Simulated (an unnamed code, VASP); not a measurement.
# CeAs in two plane-wave programs, part 2 of 2

Wanted: the spread between two codes on one cell, functional and k mesh.

VASP 6.6.1 and the unnamed code.

So far: The starting structure; VASP: zone-centre phonons, PBEsol.

## Step 3: unnamed code: zone-centre phonons, PBEsol

Level of this step: the unnamed code beside VASP: Kohn-Sham DFT, plane waves, PBEsol (unnamed code).

The unnamed code runs on its default PAW (the set named soft_2) files.

The same cell, functional, mesh and smearing now go to the unnamed code, which takes its cutoff from its data sets.

File input.yaml:

```yaml
crystal:
  lattice:
    - [0.0, 2.9301313728, 2.9301313728]
    - [2.9301313728, 0.0, 2.9301313728]
    - [2.9301313728, 2.9301313728, 0.0]
  atoms:
    - { symbol: Ce, position: [0.0, 0.0, 0.0] }
    - { symbol: As, position: [0.5, 0.5, 0.5] }
hamiltonian:
  xc: pbesol
  pseudopotentials: { kind: paw }
kpoints:
  mp_grid: { grid: [12, 12, 12] }
scf:
  occupations: { method: gaussian, width: 0.05 }
phonons:
  method: dfpt
  qpoints: [[0, 0, 0]]
```

Started as:

```bash
$ dft run input.yaml --threads 4 --pin off --max-ram 9216MiB --backend cpu --events-out ev --progress --plain --runs-dir out
```

Numbers of over 12 decimals in the logs are rounded to 6 here.

Output:

```text
band count auto-derived: 24 (N_el = 27.0; filled up to band 14; 18 by the electrons, moments and atoms)
Engine: dft, aarch64-unknown-linux-gnu
Pseudopotentials: kind: paw
Pseudopotential: Ce, paw, valence charge 12, recommended cutoff 420 eV (normal), Ce.paw
Pseudopotential: As, paw, valence charge 15, recommended cutoff 420 eV (normal), As.paw
Functional definition: PBEsol
  exchange = pbesol_x
  correlation = pbesol_c
Crystal: 2 atoms, lattice volume = 50.314 Å³
Basis set: ecut = 420 eV, 941 PW (Γ), exchange–correlation on 60×60×60 points (8 copies of the dense FFT grid, shifted against one another)
Bands: 24, of which v1, the nominal top of the filled ones, is band 14 counted from 1 (13 counted from 0)
Symmetry: 48 space group operations
k-points: 163 of 1728 (irreducible under 8 space group operations, time reversal used)
Non-local potential: Ce, projectors of the file, l = 0: 3, l = 1: 2, l = 2: 2, l = 3: 3
Non-local potential: As, projectors of the file, l = 0: 2, l = 1: 2, l = 2: 3, l = 3: 1
PAW form: soft (Blöchl's): semilocal exchange-correlation on the pseudo side does not see the compensation charge
PAW frozen core: Ce, regenerated for the run's functional, and the local potential with it (the file was generated under x = pbe(κ = 0.804, μ = 0.219515), c = pbe(β = 0.066725))
PAW frozen core: As, regenerated for the run's functional, and the local potential with it (the file was generated under x = pbe(κ = 0.804, μ = 0.219515), c = pbe(β = 0.066725))
PAW one-centre angular grid: Ce, 590 points (default); XC on 64 Gauss nodes
PAW one-centre angular grid: As, 590 points (default); XC on 64 Gauss nodes
Initial density: superposition of atomic densities (neutral atoms: chi_scale 0, normalization atom), corrected by the library's trained network
Initial wavefunctions: pseudopotential atomic-orbital guess
Functional: x = pbesol(κ = 0.804, μ = 0.123457), c = pbesol(β = 0.046)
SCF iter   1: F=—  HF=-11300.575734 eV  |F-HF|=—  |Δ(HF+E_count)|=         —  Δρ=5.45e-3  dr2=1.45e-2  ethr=1.77e-3  ⟨swp⟩=5.9  Hψ=18639  notcnv=0
preconditioner: auto → Kerker (q_TF=auto, 2.459 Å⁻¹)  [metal: Δε(μ)=0.007 eV  Ē_g=10.813 eV  σ=0.050 eV  W_gap=0.08  n_scr=14 (ndim 8)  ℏωp=20.3 eV  f_vac=0.003  D(μ)=5.21/eV (n_scr^D=64)]
SCF iter   2: F=—  HF=-11300.573565 eV  |F-HF|=—  |Δ(HF+E_count)|=   2.17e-3  Δρ=3.05e-3  dr2=4.71e-3  ethr=5.39e-5  ⟨swp⟩=2.1  Hψ=6463  notcnv=0  defer=158
SCF iter   3: F=—  HF=-11300.572942 eV  |F-HF|=—  |Δ(HF+E_count)|=   6.23e-4  Δρ=4.82e-4  dr2=1.74e-4  ethr=1.74e-5  ⟨swp⟩=3.0  Hψ=6484  notcnv=0  defer=158
SCF iter   4: F=—  HF=-11300.572852 eV  |F-HF|=—  |Δ(HF+E_count)|=   8.97e-5  Δρ=2.82e-4  dr2=4.36e-5  ethr=6.44e-7  ⟨swp⟩=2.0  Hψ=5505  notcnv=0  defer=158
SCF iter   5: F=—  HF=-11300.572847 eV  |F-HF|=—  |Δ(HF+E_count)|=   4.64e-6  Δρ=6.18e-5  dr2=1.35e-6  ethr=1.62e-7  ⟨swp⟩=2.7  Hψ=5357  notcnv=0  defer=158
SCF iter   6: F=—  HF=-11300.572845 eV  |F-HF|=—  |Δ(HF+E_count)|=   2.30e-6  Δρ=2.52e-5  dr2=2.65e-7  ethr=5.02e-9  ⟨swp⟩=2.0  Hψ=5607  notcnv=0  defer=158
SCF iter   7: F=—  HF=-11300.572845 eV  |F-HF|=—  |Δ(HF+E_count)|=   2.98e-8  Δρ=3.69e-6  dr2=8.14e-9  ethr=9.80e-10  ⟨swp⟩=1.5  Hψ=3747  notcnv=0  defer=158
SCF iter   8: F=—  HF=-11300.572845 eV  |F-HF|=—  |Δ(HF+E_count)|=   1.50e-9  Δρ=1.01e-6  dr2=5.31e-10  ethr=3.01e-11  ⟨swp⟩=2.2  Hψ=5391  notcnv=0  defer=158
SCF iter   9: F=-11300.572845 eV  HF=-11300.572845 eV  |F-HF|=5.46e-12  |Δ(HF+E_count)|=  1.06e-10  Δρ=1.67e-7  dr2=8.82e-12  ethr=1.00e-12  ⟨swp⟩=8.5  Hψ=21371  notcnv=0
SCF 1 converged in 9 iterations: F = -11300.572845 eV  dr2 = 8.82e-12
  greatest PAW one-centre occupation: 0.999 electrons in one spin orbital (limit 2), on the As atom at site 1 (counted from 0), in its partial waves of l = 2
DFPT response loops at Γ: preconditioner auto → Kerker (q_TF=auto, 2.459 Å⁻¹) (partly filled bands, converged f_vac=0.003); β = 1.00, the filter's whole step (`scf.mixing.beta` (0.50) is not read by the response loops under this deck's `scf.mixing.preconditioner`; to damp them name `kerker` or `kerker_dos`, under which they read `scf.mixing.beta`, and type it under 1.00, their step now; both keys bind the ground state too); Broyden in place of MSR1
SCF converged after 9 iterations
Free energy (F): -11300.572845 eV
Harris-Foulkes:  -11300.572845 eV  (|F-HF|=5.46e-12)
Internal energy: -11300.565603 eV  (E = F + TS)
E sigma→0 (E₀):  -11300.569224 eV
Entropy (-TS):   -0.007242 eV (-3.621 meV/atom)
Fermi energy:    12.527805 eV
--- Per-component energies (eV) ---
  E_band       = -215.421211
  E_kinetic    = 480.337073
  E_local      = -2128.854722  (includes V_loc(G=0)·N_el)
  E_nonlocal   = -715.087281
  E_hartree    = 1105.736701
  E_xc         = -303.674286
  E_vxc        = -330.560912  (∫ρ·V_xc dr)
  E_paw        = -7179.702679  (= ΣΔE_a)
  E_vpaw       = 267.271245  (= ΣTr[D̂ρ^β])
  E_aug_tail   = 0.000007  (compensation charges beyond the density's cutoff)
  E_ewald      = -2560.513140
  E_core_change = 1.192724  (= ΣΔE_core)
  E_smearing   = -0.007242  (= −TS)
  E_closure    = 0.000000  (closes the sum)
  Σ components = -11300.572845   (vs F -11300.572845, Δ=0.00e0)
--- Band table (eV; the first three rows and the last of 163) ---
  k-point 0: bands = [... 10 lower, 11.5392, 11.5392, 11.5392, 12.6290, 12.9803, 12.9803, 12.9803, 13.4966, ... 6 higher]
  k-point 1: bands = [... 10 lower, 11.2968, 11.4118, 11.4118, 12.5994, 12.9292, 12.9292, 12.9809, 13.2976, ... 6 higher]
  k-point 2: bands = [... 10 lower, 10.6373, 11.0719, 11.0719, 12.5463, 12.8492, 12.8492, 12.9827, 13.0853, ... 6 higher]
  k-point 162: bands = [... 10 lower, 9.9333, 10.7005, 10.7005, 12.6324, 12.6324, 12.8223, 12.8223, 12.8881, ... 6 higher]
--- Phonons (Γ-DFPT): 2 representative perturbations + reference, on 163 of 1728 k-points (Σ response iterations 9) ---
  k mesh reduced under 8 symmetry operations, with k and −k counted as one. Each operation leaves every solved perturbation unchanged. A smaller set is not used because it would not reduce the number of displacements times k-points to solve
  ASR residual: 9.329e-5 → 0.000e0 eV/Å²; symmetrization residual: 2.035e-6 eV/Å²
  ASR residual per site (eV/Å²): 6.16e-5 9.33e-5
  Γ frequencies (cm⁻¹): 0.00 0.00 0.00 191.87 191.87 191.87
  non-analytic LO–TO correction: not included (Born effective charges unavailable; polar crystals: no LO–TO splitting at Γ)
--- Phonons (arbitrary-q DFPT): 1 explicit q-point ---
  q = [0, 0, 0] (of the zone-centre solve; hermiticity 6.16e-7, symmetrization 3.75e-13): -0.00 -0.00 0.00 191.87 191.87 191.87
  sum rule: each row above includes the acoustic sum rule's correction from the zone centre's row sums; it moved no ω² by more than (0.58 cm⁻¹)²
```

Run time: 14 s. Hardware: 4 threads of Arm Neoverse V2, shared host; peak memory 0.84 GiB; 53 s of CPU time.

## Step 4: Side by side

Known differences besides the PAW data sets themselves: the data sets hold 27 valence electrons in the unnamed code (default PAW (the set named soft_2) files) and 17 in VASP; the cutoff is 420 eV in the unnamed code and 500 eV in VASP; the unnamed code makes its cores anew for this functional, VASP keeps those of its PBE data sets. Total energies have different zeros and are not compared.

The two programs side by side:

```csv
quantity,unnamed code,VASP,difference
mode 4 to 6 (cm⁻¹),191.9,192.7,-0.41 %
```

## Step 5: Looking for the cause

An all-electron run, which needs no data sets, serves as referee.

```csv
run,difference in mode 4 to 6 (%)
as above,-0.41
The unnamed code's all-electron LAPW method,-0.37
```

The further unnamed-code run took 58 s on 4 threads of Arm Neoverse V2, shared host.

## Step 6: What came out

| Quantity | Value |
| --- | --- |
| difference in mode 4 to 6 (zone-centre phonons, PBEsol) | -0.41 % |

The difference in mode 4 to 6 is -0.41 % (zone-centre phonons, PBEsol), within the 3 % picked in this series as the mark of a large difference. For zone-centre phonons, PBEsol: no further run halves the difference in mode 4 to 6; only the unnamed code's side was varied. The all-electron run, which needs no data set, lies 0.37 % from VASP and 0.031 % from the unnamed code's PAW result, so it sides with the unnamed code. Differences of this kind measure data sets and numerical settings, not the functional's error against experiment.

[Lines on the potential files, build, host, timing and source positions are cut from VASP's logs without a mark.]

[Logs are printed without paths, hosts, clocks, repeated set-up lines and the standing remarks that a program may print on its own settings, such as how far it seeks lower states.]

[Hosts, paths, dates, database ids (printed as entryN), source tags and the programs' standing remarks are cut or masked in the printed files.]
